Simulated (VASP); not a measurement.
# Be2Si (Fm-3m) in VASP: single point with PBEsol

Aim: the single point of Be2Si with PBEsol.

Everything below comes from runs of VASP 6.6.1. Logs are shortened: lines on timing, memory, paths and dates and some standing lists are left out, and cuts for length are marked.

### 1 The cell of the first run

Symmetry: Fm-3m, No. 225, cubic system. The conventional cell has a = 5.578 Å, b = 5.578 Å, c = 5.578 Å, α = 90.00°, β = 90.00°, γ = 90.00°. Be (site symmetry -43m) has 4 Si at 2.42 Å as nearest neighbours. Around Si (site symmetry m-3m) lie 8 Be at 2.42 Å.

The cell comes from a database or a generator and needn't be the stable form of this composition.

### 2 Single point, PBEsol (Ca replaced by Be, lengths x 0.793, strained and moved within the space group)

The input, INCAR:

```
ALGO = Normal
EDIFF = 1E-6
ENCUT = 520
GGA = PS
ISIF = 2
ISMEAR = 0
LASPH = T
LCHARG = F
LREAL = F
LWAVE = F
NBANDS = 11
NELM = 100
PREC = Accurate
SIGMA = 0.1
```

The input, KPOINTS:

```
k-points
0
Gamma
  6 6 6
```

The input, POSCAR:

```
Be2Si
1.0
    0.0000000000      2.7891135203      2.7891135203
    2.7891135203      0.0000000000      2.7891135203
    2.7891135203      2.7891135203      0.0000000000
Be Si
2 1
Direct
    0.7500000000      0.7500000000      0.7500000000
    0.2500000000      0.2500000000      0.2500000000
    0.0000000000      0.0000000000      0.0000000000
```

Potentials or basis: VASP PAW PBE potentials, release 64 (Be, Si).

Command:

```console
cat potpaw_PBE.64/Be/POTCAR potpaw_PBE.64/Si/POTCAR > POTCAR
mpirun -np 1 vasp_std > vasp.out
```

OUTCAR:

```text
EDIFF = 1E-6
   ENCUT = 520
   GGA = PS
   ISIF = 2
   ISMEAR = 0
   LASPH = T
   LREAL = F
   NELM = 100
   PREC = Accurate

 ion  position               nearest neighbor table
   1  0.750  0.750  0.750-   3 2.42   3 2.42   3 2.42   3 2.42
   2  0.250  0.250  0.250-   3 2.42   3 2.42   3 2.42   3 2.42
   3  0.000  0.000  0.000-   1 2.42   2 2.42   1 2.42   1 2.42   1 2.42   2 2.42   2 2.42   2 2.42

  LATTYP: Found a face centered cubic cell.
 ALAT       =     5.5782270406

  Lattice vectors:

 A1 = (   0.0000000000,   2.7891135203,   2.7891135203)
 A2 = (   2.7891135203,   0.0000000000,   2.7891135203)
 A3 = (   2.7891135203,   2.7891135203,   0.0000000000)

Analysis of symmetry for initial positions (statically):
=====================================================================
 Subroutine PRICEL returns:
 Original cell was already a primitive cell.

 Routine SETGRP: Setting up the symmetry group for a
 face centered cubic supercell.

 Subroutine GETGRP returns: Found 48 space group operations
 (whereof 48 operations were pure point group operations)
 out of a pool of 48 trial point group operations.

The static configuration has the point symmetry O_h .

Analysis of symmetry for dynamics (positions and initial velocities):
=====================================================================
 Subroutine PRICEL returns:
 Original cell was already a primitive cell.

 Routine SETGRP: Setting up the symmetry group for a
 face centered cubic supercell.

 Subroutine GETGRP returns: Found 48 space group operations
 (whereof 48 operations were pure point group operations)
 out of a pool of 48 trial point group operations.

The dynamic configuration has the point symmetry O_h .

 Subroutine INISYM returns: Found 48 space group operations
 (whereof 48 operations are pure point group operations),
 and found     1 'primitive' translations

----------------------------------------------------------------------------------------

                                     Primitive cell

  volume of cell :      43.3939

  direct lattice vectors                    reciprocal lattice vectors
     0.000000000  2.789113520  2.789113520    -0.179268429  0.179268429  0.179268429
     2.789113520  0.000000000  2.789113520     0.179268429 -0.179268429  0.179268429
     2.789113520  2.789113520  0.000000000     0.179268429  0.179268429 -0.179268429

  length of vectors
     3.944402167  3.944402167  3.944402167     0.310502028  0.310502028  0.310502028

  position of ions in fractional coordinates (direct lattice)
     0.750000000  0.750000000  0.750000000
     0.250000000  0.250000000  0.250000000
     0.000000000  0.000000000  0.000000000

  ion indices of the primitive-cell ions
   primitive index   ion index
                 1           1
                 2           2
                 3           3

----------------------------------------------------------------------------------------

 KPOINTS: k-points

Automatic generation of k-mesh.
 Grid dimensions read from file:
 generate k-points for:    6    6    6

 Generating k-lattice:

  Cartesian coordinates                     Fractional coordinates (reciprocal lattice)
    -0.029878072  0.029878072  0.029878072     0.166666667  0.000000000  0.000000000
     0.029878072 -0.029878072  0.029878072     0.000000000  0.166666667  0.000000000
     0.029878072  0.029878072 -0.029878072     0.000000000  0.000000000  0.166666667

  Length of vectors
     0.051750338  0.051750338  0.051750338

  Shift w.r.t. Gamma in fractional coordinates (k-lattice)
     0.000000000  0.000000000  0.000000000

 Subroutine IBZKPT returns following result:
 ===========================================

 Found     16 irreducible k-points:

 Following reciprocal coordinates:
            Coordinates               Weight
  0.000000  0.000000  0.000000      1.000000
  0.166667  0.000000  0.000000      8.000000
  0.333333  0.000000  0.000000      8.000000
  0.500000  0.000000  0.000000      4.000000
  0.166667  0.166667  0.000000      6.000000
  0.333333  0.166667  0.000000     24.000000
[... 8 lines left out ...]
 -0.333333  0.333333  0.166667     24.000000
 -0.333333  0.500000  0.166667     12.000000
   k-points           NKPTS =     16   k-points in BZ     NKDIM =     16   number of bands    NBANDS=     11
   number of dos      NEDOS =    301   number of ions     NIONS =      3
   total plane-waves  NPLWV =  27000
   dimension x,y,z NGX =    30 NGY =   30 NGZ =   30
   dimension x,y,z NGXF=    60 NGYF=   60 NGZF=   60
   ions per type =               2   1
   NGX,Y,Z   is equivalent  to a cutoff of  12.64, 12.64, 12.64 a.u.
   NGXF,Y,Z  is equivalent  to a cutoff of  25.29, 25.29, 25.29 a.u.
 SYSTEM =  unknown system
   PREC   = accura    normal or accurate (medium, high low for compatibility)
   ISTART =      0    job   : 0-new  1-cont  2-samecut
   ICHARG =      2    charge: 1-file 2-atom 10-const
   ISPIN  =      1    spin polarized calculation?
   LNONCOLLINEAR =      F non collinear calculations
   LSORBIT =      F    spin-orbit coupling
   LASPH  =      T    aspherical Exc in radial PAW
   ENCUT  =  520.0 eV  38.22 Ry    6.18 a.u.   7.33  7.33  7.33*2*pi/ulx,y,z
   NELM   =    100;   NELMIN=  2; NELMDL= -5     # of ELM steps
   EDIFF  = 0.1E-05   stopping-criterion for ELM
   LREAL  =      F    real-space projection
   EDIFFG = 0.1E-04   stopping-criterion for IOM
   NSW    =      0    number of steps for IOM
   IBRION =     -1    ionic relax: 0-MD 1-quasi-New 2-CG
   NFREE  =      0    steps in history (QN), initial steepest desc. (CG)
   ISIF   =      2    stress and relaxation
   ISYM   =      2    0-nonsym 1-usesym 2-fastsym
   POTIM  = 0.5000    time-step for ionic-motion
   TEBEG  =    0.0;   TEEND  =   0.0 temperature during run
   PSTRESS=    0.0 pullay stress
   NELECT =       8.0000    total number of electrons
   NUPDOWN=      -1.0000    fix difference up-down
   EMIN   =  10.00;   EMAX   =-10.00  energy-range for DOS
   EFERMI =   0.00;   METHOD = LEGACY
   ISMEAR =     0;   SIGMA  =   0.10  broadening in eV -4-tet -1-fermi 0-gaus
   EFERMI_NEDOS =   21; number of points for ismear=-14 and -15
   IALGO  =     38    algorithm
   IMIX   =      4    mixing-type and parameters
     AMIX     =   0.40;   BMIX     =  1.00
     AMIX_MAG =   1.60;   BMIX_MAG =  1.00
  volume/ion in A,a.u.               =      14.46        97.61
  Fermi-wavevector in a.u.,A,eV,Ry     =   0.931741  1.760736 11.811785  0.868142
  Thomas-Fermi vector in A             =   2.058266
   LORBIT       =      0    0 simple, 1 ext, 2 COOP (PROOUT), +10 PAW based schemes
   GGA     = PS    functional components
   LHFCALC =     F    Hartree Fock is set to
   AEXX    =    0.0000 exact exchange contribution
   IVDW    =     0    specifies the selected vdW correction
   LEPSILON=     F    determine dielectric tensor
   LRPA    =     F    only Hartree local field effects (RPA)
 non-spin polarized calculation
 Gauss-broadening in eV      SIGMA  =   0.10
  energy-cutoff  :      520.00
  volume of cell :       43.39
 maximum number of plane-waves:      1211
 NGX is ok and might be reduce to    30
   NGX = 15   NGY = 15   NGZ = 15

 number of electron       8.0000000 magnetization

 Free energy of the ion-electron system (eV)
  ---------------------------------------------------
  ext. energy  EPLUGINS =         0.00000000
  ---------------------------------------------------
  free energy    TOTEN  =       -12.71877233 eV

  energy without entropy =      -12.71674611  energy(sigma->0) =      -12.71775922

 E-fermi :   4.9834     XC(G=0):  -9.4629

 val. band max:        4.8685349315   @ k =  -0.1667   0.1667   0.0000
 cond. band min:       5.0599487705   @ k =   0.3333   0.3333   0.0000
 fundamental gap:      0.1914138390
 Fermi energy:         4.9833770718

 k-point     1 :       0.0000    0.0000    0.0000
  band No.  band energies     occupation
      1      -5.7919      2.00000
      2       5.8294      0.00000
      3       5.8294      0.00000
      4       5.8294      0.00000
      5       5.8563      0.00000
      6       5.8563      0.00000
      7       5.8563      0.00000
      8       9.6547      0.00000
      9      11.0727      0.00000
     10      12.0571      0.00000
     11      12.0571      0.00000

 k-point     2 :       0.1667    0.0000    0.0000
  band No.  band energies     occupation
      1      -5.4722      2.00000
      2       2.9350      2.00000
      3       4.7918      1.99326
      4       4.7918      1.99325
      5       6.9376      0.00000
      6       6.9376      0.00000
      7       7.0769      0.00000
      8      10.7122      0.00000
      9      10.9324      0.00000
     10      10.9324      0.00000
     11      11.4514      0.00000

 k-point     3 :       0.3333    0.0000    0.0000
  band No.  band energies     occupation
      1      -4.5698      2.00000
      2       0.1780      2.00000
      3       4.1976      2.00000
      4       4.1976      2.00000
      5       6.9071      0.00000
      6       6.9071      0.00000
      7       7.0465      0.00000
      8      10.8918      0.00000
      9      11.9718      0.00000
     10      11.9718      0.00000
     11      12.7936      0.00000

 k-point     4 :       0.5000    0.0000    0.0000
  band No.  band energies     occupation
      1      -3.7167      2.00000
      2      -1.3178      2.00000
      3       4.0233      2.00000
      4       4.0233      2.00000
      5       6.6182      0.00000
      6       6.6182      0.00000
      7       6.9756      0.00000
      8      10.7676      0.00000
      9      14.4050      0.00000
     10      14.4050      0.00000
     11      14.5746      0.00000

 k-point     5 :       0.1667    0.1667    0.0000
  band No.  band energies     occupation
      1      -5.3651      2.00000
      2       3.6924      2.00000
      3       3.6924      2.00000
      4       4.0768      2.00000
      5       5.5272      0.00000
      6       8.3875      0.00000
      7       8.3875      0.00000
      8       8.5268      0.00000
      9      11.9177      0.00000
     10      11.9829      0.00000
     11      13.0094      0.00000
[... 99 lines left out ...]
 k-point    13 :       0.5000    0.5000    0.0000
  band No.  band energies     occupation
      1      -2.8889      2.00000
      2      -0.6189      2.00000
      3       1.8515      2.00000
      4       1.8515      2.00000
      5       4.8685      1.89566
      6       5.5995      0.00000
      7      12.2584      0.00000
      8      12.2584      0.00000
      9      14.8949      0.00000
     10      15.4407      0.00000
     11      15.4407      0.00000

 k-point    14 :       0.5000    0.3333    0.1667
  band No.  band energies     occupation
      1      -3.8063      2.00000
      2       0.5178      2.00000
      3       1.2609      2.00000
      4       2.5228      2.00000
      5       6.8309      0.00000
      6       8.2096      0.00000
      7       8.2621      0.00000
      8      10.7613      0.00000
      9      13.2153      0.00000
     10      13.4141      0.00000
     11      14.1449      0.00000

 k-point    15 :      -0.3333    0.3333    0.1667
  band No.  band energies     occupation
      1      -3.0613      2.00000
      2      -0.5023      2.00000
      3       0.9982      2.00000
      4       1.9242      2.00000
      5       7.5261      0.00000
      6       7.5866      0.00000
      7      10.5177      0.00000
      8      10.5710      0.00000
      9      11.2757      0.00000
     10      13.4727      0.00000
     11      15.3552      0.00000

 k-point    16 :      -0.3333    0.5000    0.1667
  band No.  band energies     occupation
      1      -2.7644      2.00000
      2      -0.2346      2.00000
      3       0.8460      2.00000
      4       1.0859      2.00000
      5       6.6464      0.00000
      6       7.6390      0.00000
      7       9.8888      0.00000
      8      11.6365      0.00000
      9      12.4878      0.00000
     10      14.3437      0.00000
     11      15.7944      0.00000

------------------------ aborting loop because EDIFF is reached ----------------------------------------

  FORCE on cell =-STRESS in cart. coord.  units (eV):
  Direction    XX          YY          ZZ          XY          YZ          ZX
  --------------------------------------------------------------------------------------
  -------------------------------------------------------------------------------------
  Total       -3.5112674     -3.5112674     -3.5112674      0.0000000      0.0000000     -0.0000000
  in kB     -129.6420569   -129.6420569   -129.6420569      0.0000000      0.0000000     -0.0000000
  external PRESSURE =    -129.6420569 kB  Pullay stress =       0.0000000 kB

 VOLUME and BASIS-vectors are now :
 -----------------------------------------------------------------------------
  energy-cutoff  :      520.00
  volume of cell :       43.39
      direct lattice vectors                 reciprocal lattice vectors
     0.000000000  2.789113520  2.789113520    -0.179268429  0.179268429  0.179268429
     2.789113520  0.000000000  2.789113520     0.179268429 -0.179268429  0.179268429
     2.789113520  2.789113520  0.000000000     0.179268429  0.179268429 -0.179268429

 POSITION                                       TOTAL-FORCE (eV/Angst)
 -----------------------------------------------------------------------------------
      4.18367      4.18367      4.18367        -0.000000     -0.000000      0.000000
      1.39456      1.39456      1.39456         0.000000     -0.000000     -0.000000
      0.00000      0.00000      0.00000         0.000000      0.000000     -0.000000
 -----------------------------------------------------------------------------------
    total drift:                               -0.000000     -0.000000     -0.000000

  FREE ENERGIE OF THE ION-ELECTRON SYSTEM (eV)
  ---------------------------------------------------
  free  energy   TOTEN  =       -12.7187723262 eV

  energy  without entropy=      -12.7167461071  energy(sigma->0) =      -12.71775922
```

Wall time 8.3 s (1 thread of AMD EPYC 7R43 (Zen 3), shared host); peak memory 0.11 GiB.

What came out:

- Free energy: -12.7188 eV
- Pressure: -13.0 GPa
- Band gap on the k mesh: none (metal or under the smearing width)

Caveat: the PAW data sets were made with another functional, which shifts forces and pressure a little.
